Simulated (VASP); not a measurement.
# YHSe (P-6m2) in VASP: further runs, part 2 of 3

VASP 6.6.1.

## 5. Relaxation of cell and atoms, r2SCAN, target pressure 10 GPa, at which the enthalpy is minimised

POSCAR

```
YHSe
1.0
    3.8389141076      0.0000000000      0.0000000000
   -1.9194570538      3.3245971401      0.0000000000
    0.0000000000      0.0000000000      3.9188948636
Y H Se
1 1 1
Direct
    0.0000000000      0.0000000000      0.0000000000
    0.3333333333      0.6666666667      0.0000000000
    0.6666666667      0.3333333333      0.5000000000
```

INCAR.step1

```
PREC = Accurate
ENCUT = 600
ISMEAR = 0
SIGMA = 0.01
LREAL = F
LASPH = T
NELM = 60
GGA = PE
ALGO = Normal
EDIFF = 1E-4
LWAVE = T
LCHARG = F
```

INCAR.step2

```
PREC = Accurate
ENCUT = 600
EDIFF = 1E-6
ISMEAR = 0
SIGMA = 0.01
LREAL = F
LASPH = T
NELM = 60
ALGO = Normal
ISIF = 3
LWAVE = F
LCHARG = F
METAGGA = R2SCAN
LMIXTAU = T
IBRION = 2
NSW = 100
EDIFFG = -0.002
PSTRESS = 100.0
ISTART = 1
```

KPOINTS

```
Automatic mesh
0
Gamma
  8 8 6
```

Potentials or basis: VASP PAW PBE potentials, release 64 (Y_sv, H, Se).

Run with:

```
$ cat potpaw_PBE.64/Y_sv/POTCAR potpaw_PBE.64/H/POTCAR potpaw_PBE.64/Se/POTCAR > POTCAR
$ cp INCAR.step1 INCAR
$ mpirun -np 1 vasp_std > vasp.out
$ cp INCAR.step2 INCAR
$ mpirun -np 1 vasp_std > vasp.out
```

OUTCAR:

```text
PREC = Accurate
   ENCUT = 600
   EDIFF = 1E-6
   ISMEAR = 0
   LREAL = F
   LASPH = T
   NELM = 60
   ISIF = 3
   METAGGA = R2SCAN
   IBRION = 2
   NSW = 100
   EDIFFG = -0.002
   PSTRESS = 100.0
   ISTART = 1

 ion  position               nearest neighbor table
   1  0.000  0.000  0.000-   2 2.22   2 2.22   2 2.22   3 2.96   3 2.96   3 2.96   3 2.96   3 2.96
                             3 2.96
   2  0.333  0.667  0.000-   1 2.22   1 2.22   1 2.22
   3  0.667  0.333  0.500-   1 2.96   1 2.96   1 2.96   1 2.96   1 2.96   1 2.96

  LATTYP: Found a hexagonal cell.
 ALAT       =     3.8389141076
 C/A-ratio  =     1.0208342135

  Lattice vectors:

 A1 = (   3.8389141076,   0.0000000000,   0.0000000000)
 A2 = (  -1.9194570538,   3.3245971401,   0.0000000000)
 A3 = (   0.0000000000,   0.0000000000,   3.9188948636)

Analysis of symmetry for initial positions (statically):
=====================================================================
 Subroutine PRICEL returns:
 Original cell was already a primitive cell.

 Routine SETGRP: Setting up the symmetry group for a
 hexagonal supercell.

 Subroutine GETGRP returns: Found 12 space group operations
 (whereof 12 operations were pure point group operations)
 out of a pool of 24 trial point group operations.

The static configuration has the point symmetry D_3h.

Analysis of symmetry for dynamics (positions and initial velocities):
=====================================================================
 Subroutine PRICEL returns:
 Original cell was already a primitive cell.

 Routine SETGRP: Setting up the symmetry group for a
 hexagonal supercell.

 Subroutine GETGRP returns: Found 12 space group operations
[... 145 lines left out ...]
--------------------------------------- Ionic step        1  -------------------------------------------

 number of electron      18.0000000 magnetization

 Free energy of the ion-electron system (eV)
  ---------------------------------------------------
  ext. energy  EPLUGINS =         0.00000000
  ---------------------------------------------------
  free energy    TOTEN  =       -43.05949936 eV

  energy without entropy =      -43.05949936  energy(sigma->0) =      -43.05949936

------------------------ aborting loop because EDIFF is reached ----------------------------------------

  FORCE on cell =-STRESS in cart. coord.  units (eV):
  Direction    XX          YY          ZZ          XY          YZ          ZX
  --------------------------------------------------------------------------------------
  -------------------------------------------------------------------------------------
  Total       -0.0021157     -0.0021157     -0.0017387      0.0000000     -0.0000000      0.0000000
  in kB       -0.0677715     -0.0677715     -0.0556961      0.0000000     -0.0000000      0.0000000
  external PRESSURE =    -100.0637464 kB  Pullay stress =     100.0000000 kB
[... 100 lines left out ...]
  energy  without entropy=      -42.9308261952  energy(sigma->0) =      -42.93082620

  enthalpy is  TOTEN    =       -40.0895034003 eV   P V=        2.8413227949

[... ionic steps 4 to 8 ...]

--------------------------------------- Ionic step        9  -------------------------------------------

 number of electron      18.0000000 magnetization

------------------------ aborting loop because EDIFF is reached ----------------------------------------
[... 73 lines left out ...]
--------------------------------------- Ionic step       11  -------------------------------------------

 number of electron      18.0000000 magnetization

 Free energy of the ion-electron system (eV)
  ---------------------------------------------------
  ext. energy  EPLUGINS =         0.00000000
  ---------------------------------------------------
  free energy    TOTEN  =       -42.92976393 eV

  energy without entropy =      -42.92976393  energy(sigma->0) =      -42.92976393

 E-fermi :   4.5719     XC(G=0): -11.2079

 val. band max:        4.4147024363   @ k =   0.0000   0.0000   0.5000
 cond. band min:       6.4838377785   @ k =   0.0000   0.0000   0.0000
 fundamental gap:      2.0691353422
 Fermi energy:         4.5718980494

 k-point     1 :       0.0000    0.0000    0.0000
  band No.  band energies     occupation
      1     -38.6823      2.00000
      2     -18.0476      2.00000
      3     -17.9106      2.00000
      4     -17.9106      2.00000
      5      -9.5222      2.00000
      6       0.7077      2.00000
      7       2.7542      2.00000
      8       2.8554      2.00000
      9       2.8554      2.00000
     10       6.4838      0.00000
     11       9.0749      0.00000
     12       9.0749      0.00000
     13       9.2770      0.00000
[... 354 lines left out ...]
  band No.  band energies     occupation
      1     -38.6415      2.00000
      2     -18.2727      2.00000
      3     -18.1729      2.00000
      4     -17.9660      2.00000
      5      -8.4025      2.00000
      6      -0.4184      2.00000
      7       0.8535      2.00000
      8       1.9386      2.00000
      9       2.3034      2.00000
     10       8.2087      0.00000
     11       9.0608      0.00000
     12       9.9727      0.00000
     13      11.2115      0.00000

 [... further k-points ...]
[... 5 lines left out ...]
  --------------------------------------------------------------------------------------
  -------------------------------------------------------------------------------------
  Total        2.8436796      2.8436796      2.8395665     -0.0000000      0.0000000      0.0000000
  in kB      100.1205810    100.1205810     99.9757677     -0.0000000      0.0000000      0.0000000
  external PRESSURE =       0.0723099 kB  Pullay stress =     100.0000000 kB
[... 22 lines left out ...]
  energy  without entropy=      -42.9297639254  energy(sigma->0) =      -42.92976393

  enthalpy is  TOTEN    =       -40.0895091448 eV   P V=        2.8402547806

 reached required accuracy - stopping structural energy minimisation
```

OUTCAR.step1:

```text
PREC = Accurate
   ENCUT = 600
   ISMEAR = 0
   LREAL = F
[... 612 lines left out ...]
      0.00000      0.00000      0.00000         0.000000     -0.000000      0.000000
     -0.00000      2.21640      0.00000         0.000000      0.000000      0.000000
      1.91946      1.10820      1.95945        -0.000000      0.000000      0.000000
 -----------------------------------------------------------------------------------
    total drift:                               -0.000000      0.000000      0.000000

  FREE ENERGIE OF THE ION-ELECTRON SYSTEM (eV)
  ---------------------------------------------------
  free  energy   TOTEN  =       -17.6824832730 eV

  energy  without entropy=      -17.6824832730  energy(sigma->0) =      -17.68248327
```

Run time: 8.9 min. Hardware: 1 thread of Intel Xeon Platinum 8259CL at 2.50GHz (Skylake/Cascade Lake), shared host; peak memory 0.24 GiB.

What came out:

- Free energy: -42.9298 eV
- Relaxed volume: 15.17 Å³/atom
- Relaxed cell: a = 3.720 Å, b = 3.720 Å, c = 3.797 Å, α = 90.00°, β = 90.00°, γ = 120.00°
- Space group after relaxing (to 0.1 Å): P-6m2 (No. 187)
- Energy change on relaxing (the run minimises the enthalpy): +43.2 meV/atom
- Ionic steps: 11
- Pressure after relaxing: 10.0 GPa
- Band gap on the k mesh: 2.07 eV (least direct gap 2.33 eV)

The path:
| step | energy change (eV) | largest force (eV/Å) | pressure (GPa) | volume (Å³) |
| --- | --- | --- | --- | --- |
| 1 | 0.0000 | 0.0000 | -0.01 | 50.02 |
| 2 | 0.3625 | 0.0000 | 18.51 | 42.85 |
| 3 | 0.1287 | 0.0000 | 9.96 | 45.52 |
| 4 | 0.1341 | 0.0000 | 10.21 | 45.44 |
| 5 | 0.1264 | 0.0000 | 9.84 | 45.56 |
| 6 | 0.1299 | 0.0000 | 10.04 | 45.50 |
| 7 | 0.1291 | 0.0000 | 9.99 | 45.52 |
| 8 | 0.1292 | 0.0000 | 9.98 | 45.51 |
| 9 | 0.1295 | 0.0000 | 9.96 | 45.51 |
| 10 | 0.1297 | 0.0000 | 9.99 | 45.51 |
| 11 | 0.1297 | 0.0000 | 10.01 | 45.51 |

Final structure:
```yaml
crystal:
  lattice:
    - [3.72028, 0.00000, 0.00000]
    - [-1.86014, 3.22186, 0.00000]
    - [0.00000, 0.00000, 3.79653]
  atoms:
    - { symbol: Y, position: [0.00000, 0.00000, 0.00000] }
    - { symbol: H, position: [0.33333, 0.66667, 0.00000] }
    - { symbol: Se, position: [0.66667, 0.33333, 0.50000] }
```

Levels at points of the mesh, in eV from the valence-band top:
```
           k point  band 5  band 6  band 7  band 8  band 9  band 10  band 11  band 12  band 13
(0.00, 0.00, 0.00)  -13.94   -3.71   -1.66   -1.56   -1.56     2.07     4.66     4.66     4.86
(0.50, 0.00, 0.00)  -12.74   -5.67   -2.53   -2.25   -1.43     3.42     4.08     5.37     5.44
(0.00, 0.00, 0.50)  -12.83   -6.70   -1.13   -1.13    0.00     2.33     2.33     4.47     4.47
(0.50, 0.00, 0.50)  -12.78   -4.18   -3.88   -3.28   -2.45     4.59     5.86     5.97     7.31
```

Caveat: the cell is relaxed towards a set pressure, so the run minimises the enthalpy, not the energy; the PAW data sets were made with another functional, which shifts forces and pressure a little.

(Continued in part 3 of 3.)
